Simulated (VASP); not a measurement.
# Si30B (a cell with a defect) in VASP: further runs

The runs below take Si30B (a cell with a defect) through single point, with PBE, r2SCAN, LDA.

Everything below comes from runs of VASP 6.6.1. Logs are shortened: lines on timing, memory, paths and dates and some standing lists are left out, and cuts for length are marked.

## (1) The cell of the first run

The cell holds a defect, 31 atoms: a = 9.474 Å, b = 9.474 Å, c = 9.474 Å, α = 109.47°, β = 109.47°, γ = 109.47°.

## (2) Single point, PBE

The input, INCAR:

```
SYSTEM = Si30B
  PREC = Accurate
  ENCUT = 420
  EDIFF = 1E-6
  ISMEAR = -1
  SIGMA = 0.01
  LREAL = Auto
  LASPH = .TRUE.
  NELM = 120
  ALGO = Normal
  ISIF = 2
  LWAVE = .FALSE.
  LCHARG = .FALSE.
  GGA = PE
  NBANDS = 82
  NELECT = 122.0
  GGA_COMPAT = .FALSE.
```

The input, KPOINTS:

```
Automatic mesh
0
G
  1 1 1
  0 0 0
```

The input, POSCAR:

```
Si30B
1.0
   -5.4697269702      5.4697269702      5.4697269702
    5.4697269702     -5.4697269702      5.4697269702
    5.4697269702      5.4697269702     -5.4697269702
Si B
30 1
Direct
    0.0003049654     -0.0006977299      0.2490007863
    0.0001873800      0.2490785831     -0.0011072440
   -0.0038770280      0.5002198651      0.7478749013
   -0.0037331280      0.7480214675      0.4999456312
    0.2473136452     -0.0010264644     -0.0010664150
    0.2512959389      0.2501303314      0.7510323159
    0.2512386645      0.7511893640      0.2501199067
    0.5010003832      0.0009371440      0.7497500045
    0.5017373999      0.2730716649      0.5000044275
    0.5016454427      0.5001680039      0.2729071890
    0.5014386007      0.7503500417      0.0012386276
    0.7484973944      0.0012780015      0.5000568721
    0.7483050695      0.2522774790      0.2520556777
    0.7483939834      0.5001065351      0.0011124880
    0.7287182255      0.7272501815      0.7270681818
   -0.0006941970      0.0015214479      0.4999775132
   -0.0123450195      0.2407386577      0.2403981782
   -0.0007238481      0.5001689226      0.0013797562
   -0.0044443554      0.7493040291      0.7490247185
    0.2550650068      0.0094257059      0.2548455727
    0.2550318525      0.2548448741      0.0092903241
    0.2473144705      0.5002955370      0.7603655518
    0.2470499495      0.7589184287      0.4998672279
    0.4979020955     -0.0011675732     -0.0014243839
    0.5002883710      0.2546163487      0.7452181520
    0.5002701585      0.7454671418      0.2546370110
    0.7456582346     -0.0091405983      0.7454674471
    0.7465499525      0.2510293514      0.4999550540
    0.7464538762      0.5001619917      0.2509363306
    0.7458315751      0.7456661489     -0.0092411405
    0.5544399929      0.5001498129      0.4999927848
```

Potentials or basis: VASP PAW PBE potentials, release 64 (Si, B).

The run is started by

```bash
$ cat potpaw_PBE.64/Si/POTCAR potpaw_PBE.64/B/POTCAR > POTCAR
$ mpirun -np 1 vasp_gam > vasp.out
```

OUTCAR:

```text
SYSTEM = Si30B
   PREC = Accurate
   ENCUT = 420
   EDIFF = 1E-6
   ISMEAR = -1
   LREAL = Auto
   LASPH = .TRUE.
   NELM = 120
   ISIF = 2
   GGA = PE
   NELECT = 122.0

 ion  position               nearest neighbor table
   1  0.000  0.999  0.249-  17 2.36  20 2.36  16 2.37  30 2.42
   2  0.000  0.249  0.999-  17 2.36  21 2.36  18 2.37  27 2.42
   3  0.996  0.500  0.748-  22 2.34  19 2.36  28 2.36  18 2.39
   4  0.996  0.748  0.500-  23 2.34  19 2.36  29 2.36  16 2.39
   5  0.247  0.999  0.999-  21 2.37  20 2.37  19 2.37  24 2.38
   6  0.251  0.250  0.751-  22 2.36  25 2.36  16 2.37  21 2.42
[... 8 lines left out ...]
  15  0.729  0.727  0.727-  31 2.04  27 2.39  30 2.39  19 2.40
  16  0.999  0.002  0.500-   6 2.37   1 2.37  12 2.38   4 2.39
  17  0.988  0.241  0.240-  13 2.34   2 2.36   1 2.36
  18  0.999  0.500  0.001-   2 2.37   7 2.37  14 2.38   3 2.39
  19  0.996  0.749  0.749-   3 2.36   4 2.36   5 2.37  15 2.40
  20  0.255  0.009  0.255-   1 2.36   5 2.37   9 2.39   7 2.42
  21  0.255  0.255  0.009-   2 2.36   5 2.37  10 2.39   6 2.42
  22  0.247  0.500  0.760-   3 2.34  11 2.36   6 2.36
  23  0.247  0.759  0.500-   4 2.34   7 2.36   8 2.36
  24  0.498  0.999  0.999-  11 2.37   8 2.37   5 2.38  13 2.39
  25  0.500  0.255  0.745-   6 2.36  14 2.37   9 2.39   8 2.42
  26  0.500  0.745  0.255-   7 2.36  12 2.37  10 2.39  11 2.42
  27  0.746  0.991  0.745-   8 2.36  12 2.37  15 2.39   2 2.42
  28  0.747  0.251  0.500-   3 2.36  13 2.36  12 2.37   9 2.40
  29  0.746  0.500  0.251-  13 2.36   4 2.36  14 2.37  10 2.40
  30  0.746  0.746  0.991-  11 2.36  14 2.37  15 2.39   1 2.42
  31  0.554  0.500  0.500-  15 2.04   9 2.04  10 2.04

  LATTYP: Found a body centered cubic cell.
 ALAT       =    10.9394539404

  Lattice vectors:

 A1 = (  -5.4697269702,   5.4697269702,   5.4697269702)
 A2 = (   5.4697269702,  -5.4697269702,   5.4697269702)
 A3 = (   5.4697269702,   5.4697269702,  -5.4697269702)

Analysis of symmetry for initial positions (statically):
=====================================================================
 Subroutine PRICEL returns:
 Original cell was already a primitive cell.

 Routine SETGRP: Setting up the symmetry group for a
 body centered cubic supercell.

 Subroutine GETGRP returns: Found  1 space group operations
 (whereof  1 operations were pure point group operations)
 out of a pool of 48 trial point group operations.

The static configuration has the point symmetry C_1 .

[... 149 lines left out ...]
   NSW    =      0    number of steps for IOM
   IBRION =     -1    ionic relax: 0-MD 1-quasi-New 2-CG
   NFREE  =      0    steps in history (QN), initial steepest desc. (CG)
   ISIF   =      2    stress and relaxation
   ISYM   =      2    0-nonsym 1-usesym 2-fastsym
   POTIM  = 0.5000    time-step for ionic-motion
   TEBEG  =    0.0;   TEEND  =   0.0 temperature during run
   PSTRESS=    0.0 pullay stress
   NELECT =     122.0000    total number of electrons
   NUPDOWN=      -1.0000    fix difference up-down
   EMIN   =  10.00;   EMAX   =-10.00  energy-range for DOS
   EFERMI =   0.00;   METHOD = LEGACY
   ISMEAR =    -1;   SIGMA  =   0.01  broadening in eV -4-tet -1-fermi 0-gaus
   EFERMI_NEDOS =   21; number of points for ismear=-14 and -15
   IALGO  =     38    algorithm
   IMIX   =      4    mixing-type and parameters
     AMIX     =   0.40;   BMIX     =  1.00
     AMIX_MAG =   1.60;   BMIX_MAG =  1.00
  volume/ion in A,a.u.               =      21.12       142.49
  Fermi-wavevector in a.u.,A,eV,Ry     =   0.935138  1.767155 11.898070  0.874483
  Thomas-Fermi vector in A             =   2.062015
   LORBIT       =      0    0 simple, 1 ext, 2 COOP (PROOUT), +10 PAW based schemes
   GGA     = PE    functional components
   LHFCALC =     F    Hartree Fock is set to
   AEXX    =    0.0000 exact exchange contribution
   IVDW    =     0    specifies the selected vdW correction
   LEPSILON=     F    determine dielectric tensor
   LRPA    =     F    only Hartree local field effects (RPA)
 non-spin polarized calculation
  energy-cutoff  :      420.00
  volume of cell :      654.57
 maximum number of plane-waves:      6420
 NGX is ok and might be reduce to    64
   NGX = 31   NGY = 31   NGZ = 31

 number of electron     121.9999995 magnetization

 Free energy of the ion-electron system (eV)
  ---------------------------------------------------
  ext. energy  EPLUGINS =         0.00000000
  ---------------------------------------------------
  free energy    TOTEN  =      -168.17869931 eV

  energy without entropy =     -168.17869931  energy(sigma->0) =     -168.17869931

 E-fermi :   4.9641     XC(G=0):  -9.0887

 val. band max:        4.7174423130   @ k =   0.0000   0.0000   0.0000
 cond. band min:       5.9161197269   @ k =   0.0000   0.0000   0.0000
 fundamental gap:      1.1986774138
 Fermi energy:         4.9640886533

 k-point     1 :       0.0000    0.0000    0.0000
  band No.  band energies     occupation
      1      -6.5477      2.00000
      2      -4.7337      2.00000
      3      -4.6852      2.00000
      4      -4.6839      2.00000
      5      -4.6482      2.00000
      6      -4.6478      2.00000
[... 65 lines left out ...]
     72       7.5692      0.00000
     73       7.5963      0.00000
 [bands above 73 left out]

------------------------ aborting loop because EDIFF is reached ----------------------------------------

  FORCE on cell =-STRESS in cart. coord.  units (eV):
  Direction    XX          YY          ZZ          XY          YZ          ZX
  --------------------------------------------------------------------------------------
  -------------------------------------------------------------------------------------
  Total      -14.8548616    -14.8511052    -14.8568622     -3.1349081      3.1726944     -3.2040475
  in kB      -36.3598644    -36.3506700    -36.3647613     -7.6732344      7.7657230     -7.8424651
  external PRESSURE =     -36.3584319 kB  Pullay stress =       0.0000000 kB

 VOLUME and BASIS-vectors are now :
 -----------------------------------------------------------------------------
  energy-cutoff  :      420.00
  volume of cell :      654.57
      direct lattice vectors                 reciprocal lattice vectors
    -5.469726970  5.469726970  5.469726970     0.000000000  0.091412241  0.091412241
     5.469726970 -5.469726970  5.469726970     0.091412241  0.000000000  0.091412241
     5.469726970  5.469726970 -5.469726970     0.091412241  0.091412241  0.000000000

 POSITION                                       TOTAL-FORCE (eV/Angst)
 -----------------------------------------------------------------------------------
      6.82621     -4.10228      4.10561         0.008524      0.137465     -0.073351
      6.82504      4.10230     -4.10025         0.010916     -0.070995      0.134375
      1.37822      6.80313      4.09392        -0.009727     -0.003777      0.009173
      1.37673      4.09240      6.80621        -0.010047      0.009364     -0.011575
      9.57527      1.35252      1.35296        -0.047217      0.052387      0.052406
      4.10157      4.11432     -1.36528        -0.133941     -0.006196     -0.073172
[... 23 lines left out ...]
      5.41828      5.42009      2.73890         0.080104     -0.125008      0.046481
      2.43787      3.03178      3.03349        -0.038242      0.036345      0.039454
 -----------------------------------------------------------------------------------
    total drift:                                0.001574     -0.000557     -0.003214

  FREE ENERGIE OF THE ION-ELECTRON SYSTEM (eV)
  ---------------------------------------------------
  free  energy   TOTEN  =      -168.1786993093 eV

  energy  without entropy=     -168.1786993093  energy(sigma->0) =     -168.17869931
```

OSZICAR:

```text
N       E                     dE             d eps       ncg     rms          rms(c)
DAV:   1     0.534541711105E+03    0.53454E+03   -0.46861E+04   164   0.110E+03
DAV:   2    -0.104010648802E+03   -0.63855E+03   -0.60053E+03   214   0.195E+02
DAV:   3    -0.169361515715E+03   -0.65351E+02   -0.63034E+02   208   0.566E+01
DAV:   4    -0.171413751472E+03   -0.20522E+01   -0.20422E+01   200   0.120E+01
DAV:   5    -0.171464347254E+03   -0.50596E-01   -0.50443E-01   208   0.204E+00    0.186E+01
DAV:   6    -0.168931868624E+03    0.25325E+01   -0.61996E+00   248   0.531E+00    0.113E+01
DAV:   7    -0.168180616797E+03    0.75125E+00   -0.24141E+00   184   0.367E+00    0.367E+00
DAV:   8    -0.168169157745E+03    0.11459E-01   -0.28779E-01   200   0.133E+00    0.728E-01
DAV:   9    -0.168173985764E+03   -0.48280E-02   -0.34055E-02   224   0.517E-01    0.309E-01
DAV:  10    -0.168177445163E+03   -0.34594E-02   -0.99632E-03   200   0.255E-01    0.191E-01
DAV:  11    -0.168178454242E+03   -0.10091E-02   -0.17735E-03   208   0.116E-01    0.740E-02
DAV:  12    -0.168178666318E+03   -0.21208E-03   -0.40113E-04   216   0.565E-02    0.289E-02
DAV:  13    -0.168178692655E+03   -0.26337E-04   -0.65861E-05   184   0.228E-02    0.127E-02
DAV:  14    -0.168178698528E+03   -0.58737E-05   -0.16734E-05   208   0.112E-02    0.505E-03
DAV:  15    -0.168178699309E+03   -0.78110E-06   -0.17073E-06   144   0.360E-03
   1 F= -.16817870E+03 E0= -.16817870E+03  d E =-.197404E-10
```

Run time: 90 s. Hardware: 1 thread of Intel Xeon (Emerald Rapids), shared host; peak memory 0.51 GiB.

What came out:

```
Free energy   : -168.1787 eV
Largest force : 0.157 eV/Å
```

Forces on the atoms (eV/Å):
```
Si   0.009  0.137 -0.073
Si   0.011 -0.071  0.134
Si  -0.010 -0.004  0.009
Si  -0.010  0.009 -0.012
Si  -0.047  0.052  0.052
Si  -0.134 -0.006 -0.073
Si  -0.137 -0.071 -0.012
Si   0.071  0.139 -0.009
Si   0.090 -0.089 -0.014
Si   0.092 -0.008 -0.092
Si   0.071 -0.008  0.132
Si  -0.051  0.054  0.047
Si   0.010  0.010  0.010
Si  -0.051  0.051  0.053
Si   0.011 -0.090 -0.090
Si  -0.015  0.012  0.124
Si   0.121  0.042  0.044
Si  -0.013  0.122  0.014
Si  -0.129 -0.022 -0.024
Si   0.123  0.043 -0.077
Si   0.126 -0.081  0.047
Si  -0.045 -0.130  0.044
Si  -0.038  0.040 -0.119
Si  -0.124  0.013  0.012
Si  -0.047 -0.126 -0.078
Si  -0.049 -0.079 -0.124
Si   0.077  0.046 -0.124
Si   0.024 -0.025  0.131
Si   0.023  0.128 -0.020
Si   0.080 -0.125  0.046
B   -0.038  0.036  0.039
```

Caveat: the k points lie up to 0.81 Å⁻¹ apart, too coarse for converged energies, forces and pressures; the cell carries a net charge on a neutralising background, which shifts energy and pressure; the cell is charged against a uniform background, so pressure and absolute levels hang on convention.

## (3) Single point, PBE

The input, INCAR:

```
PREC = Accurate
ENCUT = 420
EDIFF = 1E-6
ISMEAR = 0
SIGMA = 0.01
LREAL = Auto
LASPH = True
NELM = 120
ALGO = Normal
ISIF = 2
LWAVE = False
LCHARG = False
GGA = PE
NELECT = 122.0
NBANDS = 82
GGA_COMPAT = False
```

The input, KPOINTS:

```
Automatic mesh
0
Gamma
  1 1 1
  0.25 0.25 0.25
```

POSCAR, as its differences from that of step 2:

```diff
@@ -2,5 +2,5 @@
 1.0
-   -5.4697269702      5.4697269702      5.4697269702
-    5.4697269702     -5.4697269702      5.4697269702
-    5.4697269702      5.4697269702     -5.4697269702
+   -5.4697269700      5.4697269700      5.4697269700
+    5.4697269700     -5.4697269700      5.4697269700
+    5.4697269700      5.4697269700     -5.4697269700
 Si B
```

Potentials or basis: VASP PAW PBE potentials, release 64 (Si, B).

The run is started by

```bash
$ cat potpaw_PBE.64/Si/POTCAR potpaw_PBE.64/B/POTCAR > POTCAR
$ mpirun -np 1 vasp_std > vasp.out
```

OUTCAR:

```text
PREC = Accurate
   ENCUT = 420
   EDIFF = 1E-6
   ISMEAR = 0
   LREAL = Auto
   LASPH = True
   NELM = 120
   ISIF = 2
   GGA = PE
   NELECT = 122.0

 ion  position               nearest neighbor table
   1  0.000  0.999  0.249-  17 2.36  20 2.36  16 2.37  30 2.42
   2  0.000  0.249  0.999-  17 2.36  21 2.36  18 2.37  27 2.42
   3  0.996  0.500  0.748-  22 2.34  19 2.36  28 2.36  18 2.39
   4  0.996  0.748  0.500-  23 2.34  19 2.36  29 2.36  16 2.39
   5  0.247  0.999  0.999-  21 2.37  20 2.37  19 2.37  24 2.38
   6  0.251  0.250  0.751-  22 2.36  25 2.36  16 2.37  21 2.42
[... 8 lines left out ...]
  15  0.729  0.727  0.727-  31 2.04  27 2.39  30 2.39  19 2.40
  16  0.999  0.002  0.500-   6 2.37   1 2.37  12 2.38   4 2.39
  17  0.988  0.241  0.240-  13 2.34   2 2.36   1 2.36
  18  0.999  0.500  0.001-   2 2.37   7 2.37  14 2.38   3 2.39
  19  0.996  0.749  0.749-   3 2.36   4 2.36   5 2.37  15 2.40
  20  0.255  0.009  0.255-   1 2.36   5 2.37   9 2.39   7 2.42
  21  0.255  0.255  0.009-   2 2.36   5 2.37  10 2.39   6 2.42
  22  0.247  0.500  0.760-   3 2.34  11 2.36   6 2.36
  23  0.247  0.759  0.500-   4 2.34   7 2.36   8 2.36
  24  0.498  0.999  0.999-  11 2.37   8 2.37   5 2.38  13 2.39
[... 235 lines left out ...]
      1      -5.8567      2.00000
      2      -5.8262      2.00000
      3      -5.8252      2.00000
      4      -5.5400      2.00000
      5      -4.0274      2.00000
      6      -4.0113      2.00000
[... 65 lines left out ...]
     72       6.9547      0.00000
     73       6.9558      0.00000
 [bands above 73 left out]

------------------------ aborting loop because EDIFF is reached ----------------------------------------

  FORCE on cell =-STRESS in cart. coord.  units (eV):
  Direction    XX          YY          ZZ          XY          YZ          ZX
  --------------------------------------------------------------------------------------
  -------------------------------------------------------------------------------------
  Total      -15.3384171    -15.3204625    -15.3560260     -2.9718954      3.0025753     -3.0286563
  in kB      -37.5434508    -37.4995040    -37.5865518     -7.2742323      7.3493267     -7.4131646
  external PRESSURE =     -37.5431689 kB  Pullay stress =       0.0000000 kB

 VOLUME and BASIS-vectors are now :
 -----------------------------------------------------------------------------
  energy-cutoff  :      420.00
  volume of cell :      654.57
      direct lattice vectors                 reciprocal lattice vectors
    -5.469726970  5.469726970  5.469726970     0.000000000  0.091412241  0.091412241
     5.469726970 -5.469726970  5.469726970     0.091412241  0.000000000  0.091412241
     5.469726970  5.469726970 -5.469726970     0.091412241  0.091412241  0.000000000

 POSITION                                       TOTAL-FORCE (eV/Angst)
 -----------------------------------------------------------------------------------
      6.82621     -4.10228      4.10561         0.000981     -0.002043      0.001483
      6.82504      4.10230     -4.10025         0.001472      0.003175     -0.001033
      1.37822      6.80313      4.09392         0.000279     -0.000529     -0.001724
      1.37673      4.09240      6.80621        -0.000353      0.000707     -0.002028
      9.57527      1.35252      1.35296         0.001259      0.000352      0.002913
      4.10157      4.11432     -1.36528         0.002738      0.002382      0.000607
[... 23 lines left out ...]
      5.41828      5.42009      2.73890         0.003209     -0.002801     -0.001787
      2.43787      3.03178      3.03349         0.001278     -0.002123     -0.001390
 -----------------------------------------------------------------------------------
    total drift:                                0.001507     -0.000502     -0.003140

  FREE ENERGIE OF THE ION-ELECTRON SYSTEM (eV)
  ---------------------------------------------------
  free  energy   TOTEN  =      -168.9530750669 eV

  energy  without entropy=     -168.9530750669  energy(sigma->0) =     -168.95307507
```

OSZICAR:

```text
N       E                     dE             d eps       ncg     rms          rms(c)
DAV:   1     0.274321981857E+03    0.27432E+03   -0.40921E+04   164   0.103E+03
DAV:   2    -0.141873055739E+03   -0.41620E+03   -0.39386E+03   198   0.167E+02
DAV:   3    -0.171377138393E+03   -0.29504E+02   -0.28843E+02   200   0.398E+01
DAV:   4    -0.172179237348E+03   -0.80210E+00   -0.79545E+00   200   0.784E+00
DAV:   5    -0.172199969078E+03   -0.20732E-01   -0.20722E-01   192   0.132E+00    0.186E+01
DAV:   6    -0.169715612086E+03    0.24844E+01   -0.45235E+00   232   0.488E+00    0.112E+01
DAV:   7    -0.168940504425E+03    0.77511E+00   -0.25990E+00   176   0.377E+00    0.296E+00
DAV:   8    -0.168942396593E+03   -0.18922E-02   -0.19587E-01   200   0.120E+00    0.724E-01
DAV:   9    -0.168948917962E+03   -0.65214E-02   -0.27465E-02   192   0.456E-01    0.276E-01
DAV:  10    -0.168952135638E+03   -0.32177E-02   -0.58446E-03   184   0.199E-01    0.163E-01
DAV:  11    -0.168952927951E+03   -0.79231E-03   -0.82414E-04   192   0.860E-02    0.484E-02
DAV:  12    -0.168953053199E+03   -0.12525E-03   -0.22662E-04   200   0.459E-02    0.244E-02
DAV:  13    -0.168953070720E+03   -0.17521E-04   -0.34754E-05   184   0.162E-02    0.114E-02
DAV:  14    -0.168953073858E+03   -0.31373E-05   -0.75084E-06   192   0.874E-03    0.291E-03
DAV:  15    -0.168953075005E+03   -0.11470E-05   -0.11845E-06   120   0.335E-03    0.128E-03
DAV:  16    -0.168953075067E+03   -0.62184E-07   -0.26331E-07   112   0.165E-03
   1 F= -.16895308E+03 E0= -.16895308E+03  d E =-.261842E-35
```

Run time: 2 min. Hardware: 1 thread of Intel Xeon 8481C, shared host; peak memory 0.54 GiB.

Results:

```yaml
Free_energy: -168.9531 eV
Largest_force: 0.012 eV/Å
```

Forces on the atoms (eV/Å):
```
Si   0.001 -0.002  0.001
Si   0.001  0.003 -0.001
Si   0.000 -0.001 -0.002
Si   0.000  0.001 -0.002
Si   0.001  0.000  0.003
Si   0.003  0.002  0.001
Si   0.001  0.004 -0.003
Si  -0.005 -0.001 -0.001
Si  -0.005  0.006 -0.009
Si  -0.005 -0.007  0.004
Si  -0.002  0.002 -0.002
Si  -0.001  0.002 -0.001
Si   0.004  0.001  0.000
Si   0.000  0.001  0.003
Si   0.008  0.007  0.006
Si  -0.006  0.005  0.003
Si  -0.005 -0.003 -0.003
Si  -0.006  0.003  0.006
Si  -0.001  0.000 -0.002
Si   0.002 -0.003 -0.001
Si   0.003 -0.005 -0.001
Si   0.000 -0.004 -0.001
Si   0.009 -0.005  0.007
Si  -0.004  0.006  0.004
Si   0.000 -0.004 -0.002
Si  -0.002 -0.003 -0.002
Si   0.002  0.000 -0.002
Si   0.002 -0.002  0.000
Si   0.001  0.001  0.001
Si   0.003 -0.003 -0.002
B    0.001 -0.002 -0.001
```

Caveat: the k points lie up to 0.81 Å⁻¹ apart, too coarse for converged energies, forces and pressures; the cell carries a net charge on a neutralising background, which shifts energy and pressure; the cell is charged against a uniform background, so pressure and absolute levels hang on convention.

[end of part 1 of 3]
